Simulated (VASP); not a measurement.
# BaCd2P2 in VASP: reference runs

Aim: a first look at BaCd2P2 with PBE, on the cell as given.

Program: VASP 6.6.1. These are calculated values, not measurements. Logs are shortened: lines on timing, memory, paths and dates and some standing lists are left out, and cuts for length are marked.

## 1. The cell of the first run

The cell holds a slab with vacuum, 10 atoms: a = 4.437 Å, b = 4.437 Å, c = 28.245 Å, α = 90.00°, β = 90.00°, γ = 120.00°.

## 2. Single point, PBE (the (0 0 1) slab of BaCd2P2, cut from the database cell, not relaxed)

The input, INCAR:

```
SYSTEM = BaCd2P2
ALGO = Normal
DIPOL = 0.5 0.5 0.500
EDIFF = 1E-7
ENCUT = 520
GGA = PE
IDIPOL = 3
ISIF = 2
ISMEAR = -1
LASPH = .True.
LCHARG = .False.
LDIPOL = .True.
LREAL = .False.
LWAVE = .False.
NBANDS = 55
NELM = 60
PREC = Accurate
SIGMA = 0.05
```

The input, KPOINTS:

```
k-points
0
Gamma
  7 7 1
  0 0 0
```

The input, POSCAR:

```
BaCd2P2
1.0
    4.4372007001      0.0000000000      0.0000000000
   -2.2186003500      3.8427285280      0.0000000000
    0.0000000000      0.0000000000     28.2450927956
Cd P Ba
4 4 2
Direct
    0.3333333300      0.6666666600      0.2655328504
    0.6666666700      0.3333333400      0.4648680074
    0.3333333300      0.6666666600      0.5351319926
    0.6666666700      0.3333333400      0.7344671496
    0.6666666700      0.3333333400      0.2928323221
    0.3333333300      0.6666666600      0.4375685357
    0.6666666700      0.3333333400      0.5624314643
    0.3333333300      0.6666666600      0.7071676779
    0.0000000000      0.0000000000      0.3652004289
    0.0000000000      0.0000000000      0.6347995711
```

Potentials or basis: VASP PAW PBE potentials, release 64 (Cd, P, Ba_sv).

Run with:

```
cat potpaw_PBE.64/Cd/POTCAR potpaw_PBE.64/P/POTCAR potpaw_PBE.64/Ba_sv/POTCAR > POTCAR
mpirun -np 1 vasp_std > vasp.out
```

OUTCAR:

```text
SYSTEM = BaCd2P2
   EDIFF = 1E-7
   ENCUT = 520
   GGA = PE
   ISIF = 2
   ISMEAR = -1
   LASPH = .True.
   LREAL = .False.
   NELM = 60
   PREC = Accurate

 ion  position               nearest neighbor table
   1  0.333  0.667  0.266-   5 2.68   5 2.68   5 2.68   9 3.81   9 3.81   9 3.81
   2  0.667  0.333  0.465-   6 2.68   6 2.68   6 2.68   7 2.76   3 3.24   3 3.24   3 3.24   9 3.81
                             9 3.81   9 3.81
   3  0.333  0.667  0.535-   7 2.68   7 2.68   7 2.68   6 2.76   2 3.24   2 3.24   2 3.24  10 3.81
                            10 3.81  10 3.81
   4  0.667  0.333  0.734-   8 2.68   8 2.68   8 2.68  10 3.81  10 3.81  10 3.81
   5  0.667  0.333  0.293-   1 2.68   1 2.68   1 2.68   9 3.28   9 3.28   9 3.28
   6  0.333  0.667  0.438-   2 2.68   2 2.68   2 2.68   3 2.76   9 3.28   9 3.28   9 3.28
   7  0.667  0.333  0.562-   3 2.68   3 2.68   3 2.68   2 2.76  10 3.28  10 3.28  10 3.28
   8  0.333  0.667  0.707-   4 2.68   4 2.68   4 2.68  10 3.28  10 3.28  10 3.28
   9  0.000  0.000  0.365-   6 3.28   5 3.28   6 3.28   5 3.28   6 3.28   5 3.28   2 3.81   1 3.81
                             2 3.81   1 3.81   2 3.81   1 3.81
  10  0.000  0.000  0.635-   7 3.28   8 3.28   7 3.28   8 3.28   7 3.28   8 3.28   3 3.81   4 3.81
                             3 3.81   4 3.81   3 3.81   4 3.81

  LATTYP: Found a hexagonal cell.
 ALAT       =     4.4372007001
 C/A-ratio  =     6.3655206750

  Lattice vectors:

 A1 = (   4.4372007001,   0.0000000000,   0.0000000000)
 A2 = (  -2.2186003500,   3.8427285280,   0.0000000000)
 A3 = (   0.0000000000,   0.0000000000,  28.2450927956)

Analysis of symmetry for initial positions (statically):
=====================================================================
 Subroutine PRICEL returns:
 Original cell was already a primitive cell.

 Routine SETGRP: Setting up the symmetry group for a
 hexagonal supercell.

 Subroutine GETGRP returns: Found 12 space group operations
 (whereof 12 operations were pure point group operations)
 out of a pool of 24 trial point group operations.

The static configuration has the point symmetry D_3d.

Analysis of symmetry for dynamics (positions and initial velocities):
=====================================================================
 Subroutine PRICEL returns:
 Original cell was already a primitive cell.

 Routine SETGRP: Setting up the symmetry group for a
 hexagonal supercell.

 Subroutine GETGRP returns: Found 12 space group operations
 (whereof 12 operations were pure point group operations)
 out of a pool of 24 trial point group operations.

The dynamic configuration has the point symmetry D_3d.

 Subroutine INISYM returns: Found 12 space group operations
 (whereof 12 operations are pure point group operations),
 and found     1 'primitive' translations

----------------------------------------------------------------------------------------

                                     Primitive cell

  volume of cell :     481.6059

  direct lattice vectors                    reciprocal lattice vectors
     4.437200700  0.000000000  0.000000000     0.225367313  0.130115879  0.000000000
    -2.218600350  3.842728528  0.000000000     0.000000000  0.260231758  0.000000000
     0.000000000  0.000000000 28.245092796     0.000000000  0.000000000  0.035404380

  length of vectors
     4.437200700  4.437200700 28.245092796     0.260231758  0.260231758  0.035404380

  position of ions in fractional coordinates (direct lattice)
     0.333333330  0.666666660  0.265532850
     0.666666670  0.333333340  0.464868007
     0.333333330  0.666666660  0.535131993
     0.666666670  0.333333340  0.734467150
     0.666666670  0.333333340  0.292832322
     0.333333330  0.666666660  0.437568536
     0.666666670  0.333333340  0.562431464
     0.333333330  0.666666660  0.707167678
     0.000000000  0.000000000  0.365200429
     0.000000000  0.000000000  0.634799571

  ion indices of the primitive-cell ions
   primitive index   ion index
                 1           1
                 2           2
                 3           3
                 4           4
                 5           5
                 6           6
                 7           7
                 8           8
                 9           9
                10          10

----------------------------------------------------------------------------------------

 KPOINTS: k-points

Automatic generation of k-mesh.
 Grid dimensions read from file:
 generate k-points for:    7    7    1

 Generating k-lattice:

  Cartesian coordinates                     Fractional coordinates (reciprocal lattice)
     0.032195330  0.018587983  0.000000000     0.142857143 -0.000000000  0.000000000
     0.000000000  0.037175965  0.000000000     0.000000000  0.142857143  0.000000000
     0.000000000  0.000000000  0.035404380     0.000000000  0.000000000  1.000000000

  Length of vectors
     0.037175965  0.037175965  0.035404380

  Shift w.r.t. Gamma in fractional coordinates (k-lattice)
     0.000000000  0.000000000  0.000000000

 Subroutine IBZKPT returns following result:
 ===========================================

 Found      8 irreducible k-points:

 Following reciprocal coordinates:
            Coordinates               Weight
  0.000000  0.000000  0.000000      1.000000
  0.142857  0.000000  0.000000      6.000000
  0.285714  0.000000  0.000000      6.000000
  0.428571  0.000000  0.000000      6.000000
  0.142857  0.142857  0.000000      6.000000
  0.285714  0.142857  0.000000     12.000000
  0.428571  0.142857  0.000000      6.000000
  0.285714  0.285714  0.000000      6.000000
   k-points           NKPTS =      8   k-points in BZ     NKDIM =      8   number of bands    NBANDS=     55
   number of dos      NEDOS =    301   number of ions     NIONS =     10
   total plane-waves  NPLWV = 272160
   dimension x,y,z NGX =    36 NGY =   36 NGZ =  210
   dimension x,y,z NGXF=    72 NGYF=   72 NGZF=  420
   ions per type =               4   4   2
   NGX,Y,Z   is equivalent  to a cutoff of  13.49, 13.49, 12.36 a.u.
   NGXF,Y,Z  is equivalent  to a cutoff of  26.98, 26.98, 24.72 a.u.
 SYSTEM =  BaCd2P2
   PREC   = accura    normal or accurate (medium, high low for compatibility)
   ISTART =      0    job   : 0-new  1-cont  2-samecut
   ICHARG =      2    charge: 1-file 2-atom 10-const
   ISPIN  =      1    spin polarized calculation?
   LNONCOLLINEAR =      F non collinear calculations
   LSORBIT =      F    spin-orbit coupling
   LASPH  =      T    aspherical Exc in radial PAW
   ENCUT  =  520.0 eV  38.22 Ry    6.18 a.u.   8.25  8.25 52.52*2*pi/ulx,y,z
   NELM   =     60;   NELMIN=  2; NELMDL= -5     # of ELM steps
   EDIFF  = 0.1E-06   stopping-criterion for ELM
   LREAL  =      F    real-space projection
   EDIFFG = 0.1E-05   stopping-criterion for IOM
   NSW    =      0    number of steps for IOM
   IBRION =     -1    ionic relax: 0-MD 1-quasi-New 2-CG
   NFREE  =      0    steps in history (QN), initial steepest desc. (CG)
   ISIF   =      2    stress and relaxation
   ISYM   =      2    0-nonsym 1-usesym 2-fastsym
   POTIM  = 0.5000    time-step for ionic-motion
   TEBEG  =    0.0;   TEEND  =   0.0 temperature during run
   PSTRESS=    0.0 pullay stress
   NELECT =      88.0000    total number of electrons
   NUPDOWN=      -1.0000    fix difference up-down
   EMIN   =  10.00;   EMAX   =-10.00  energy-range for DOS
   EFERMI =   0.00;   METHOD = LEGACY
   ISMEAR =    -1;   SIGMA  =   0.05  broadening in eV -4-tet -1-fermi 0-gaus
   EFERMI_NEDOS =   21; number of points for ismear=-14 and -15
   IALGO  =     38    algorithm
   IMIX   =      4    mixing-type and parameters
     AMIX     =   0.40;   BMIX     =  1.00
     AMIX_MAG =   1.60;   BMIX_MAG =  1.00
  volume/ion in A,a.u.               =      48.16       325.00
  Fermi-wavevector in a.u.,A,eV,Ry     =   0.928977  1.755513 11.741813  0.862999
  Thomas-Fermi vector in A             =   2.055211
   LORBIT       =      0    0 simple, 1 ext, 2 COOP (PROOUT), +10 PAW based schemes
   GGA     = PE    functional components
   LHFCALC =     F    Hartree Fock is set to
   AEXX    =    0.0000 exact exchange contribution
   IVDW    =     0    specifies the selected vdW correction
   LEPSILON=     F    determine dielectric tensor
   LRPA    =     F    only Hartree local field effects (RPA)
 non-spin polarized calculation
  energy-cutoff  :      520.00
  volume of cell :      481.61
 maximum number of plane-waves:     12985
 NGX is ok and might be reduce to    36
   NGX = 17   NGY = 17   NGZ =105

 dipolmoment           0.000000      0.000000      0.000000 electrons x Angstroem

 number of electron      88.0000013 magnetization

 dipolmoment           0.000000      0.000000     -0.000000 electrons x Angstroem

 Free energy of the ion-electron system (eV)
  ---------------------------------------------------
  ext. energy  EPLUGINS =         0.00000000
  ---------------------------------------------------
  free energy    TOTEN  =       -33.20205985 eV

  energy without entropy =      -33.20197583  energy(sigma->0) =      -33.20201784

 E-fermi :   0.1347     XC(G=0):  -5.6826

 val. band max:       -0.1953669000   @ k =   0.0000   0.0000   0.0000
 cond. band min:       0.4302847405   @ k =   0.0000   0.0000   0.0000
 fundamental gap:      0.6256516405
 Fermi energy:         0.1346818871

 k-point     1 :       0.0000    0.0000    0.0000
  band No.  band energies     occupation
      1     -27.6559      2.00000
      2     -27.6559      2.00000
      3     -13.2340      2.00000
      4     -13.2170      2.00000
      5     -12.7384      2.00000
      6     -12.7384      2.00000
[... 47 lines left out ...]
     54       2.7908      0.00000
[... 405 lines left out ...]
     54       4.2396      0.00000
     55       4.3335      0.00000

------------------------ aborting loop because EDIFF is reached ----------------------------------------

 vacuum level on the upper side and lower side of the slab       (xc-potential included)        -0.108        -0.108

  FORCE on cell =-STRESS in cart. coord.  units (eV):
  Direction    XX          YY          ZZ          XY          YZ          ZX
  --------------------------------------------------------------------------------------
  -------------------------------------------------------------------------------------
  Total       -1.0149447     -1.0149447     -0.3073852     -0.0000000      0.0000000      0.0000000
  in kB       -3.3764566     -3.3764566     -1.0225906     -0.0000000      0.0000000      0.0000000
  external PRESSURE =      -2.5918346 kB  Pullay stress =       0.0000000 kB

 VOLUME and BASIS-vectors are now :
 -----------------------------------------------------------------------------
  energy-cutoff  :      520.00
  volume of cell :      481.61
      direct lattice vectors                 reciprocal lattice vectors
     4.437200700  0.000000000  0.000000000     0.225367313  0.130115879  0.000000000
    -2.218600350  3.842728528  0.000000000     0.000000000  0.260231758  0.000000000
     0.000000000  0.000000000 28.245092796     0.000000000  0.000000000  0.035404380

 POSITION                                       TOTAL-FORCE (eV/Angst)
 -----------------------------------------------------------------------------------
      0.00000      2.56182      7.50000        -0.000000      0.000000      0.596659
      2.21860      1.28091     13.13024        -0.000000     -0.000000     -0.039155
      0.00000      2.56182     15.11485        -0.000000      0.000000      0.039155
      2.21860      1.28091     20.74509        -0.000000     -0.000000     -0.596659
      2.21860      1.28091      8.27108         0.000000      0.000000     -0.603522
      0.00000      2.56182     12.35916         0.000000      0.000000     -0.118959
      2.21860      1.28091     15.88593        -0.000000     -0.000000      0.118959
      0.00000      2.56182     19.97402        -0.000000     -0.000000      0.603522
      0.00000      0.00000     10.31512         0.000000     -0.000000     -0.007324
      0.00000      0.00000     17.92997         0.000000     -0.000000      0.007324
 -----------------------------------------------------------------------------------
    total drift:                                0.000000      0.000000     -0.000000

  FREE ENERGIE OF THE ION-ELECTRON SYSTEM (eV)
  ---------------------------------------------------
  free  energy   TOTEN  =       -33.2020598519 eV

  energy  without entropy=      -33.2019758322  energy(sigma->0) =      -33.20201784

 vacuum level on the upper side and lower side of the slab         3.598         3.598
```

Wall time 5.9 min (1 thread of Intel Xeon 6975P-C (Granite Rapids), shared host); peak memory 0.7 GiB.

Results:

| Quantity | Value |
| --- | --- |
| Free energy | -33.2021 eV |
| Largest force | 0.604 eV/Å |
| Band gap on the k mesh | 0.63 eV, direct |

Forces on the atoms (eV/Å):
```
Cd   0.000  0.000  0.597
Cd   0.000  0.000 -0.039
Cd   0.000  0.000  0.039
Cd   0.000  0.000 -0.597
P    0.000  0.000 -0.604
P    0.000  0.000 -0.119
P    0.000  0.000  0.119
P    0.000  0.000  0.604
Ba   0.000  0.000 -0.007
Ba   0.000  0.000  0.007
```

Levels at points of the mesh, in eV from the valence-band top:
```
           k point  band 42  band 43  band 44  band 45  band 46  band 47
(0.00, 0.00, 0.00)    -0.24     0.00     0.00     0.63     0.80     1.27
```

Caveat: spin-orbit coupling is left out, which moves the levels of the heavy elements.
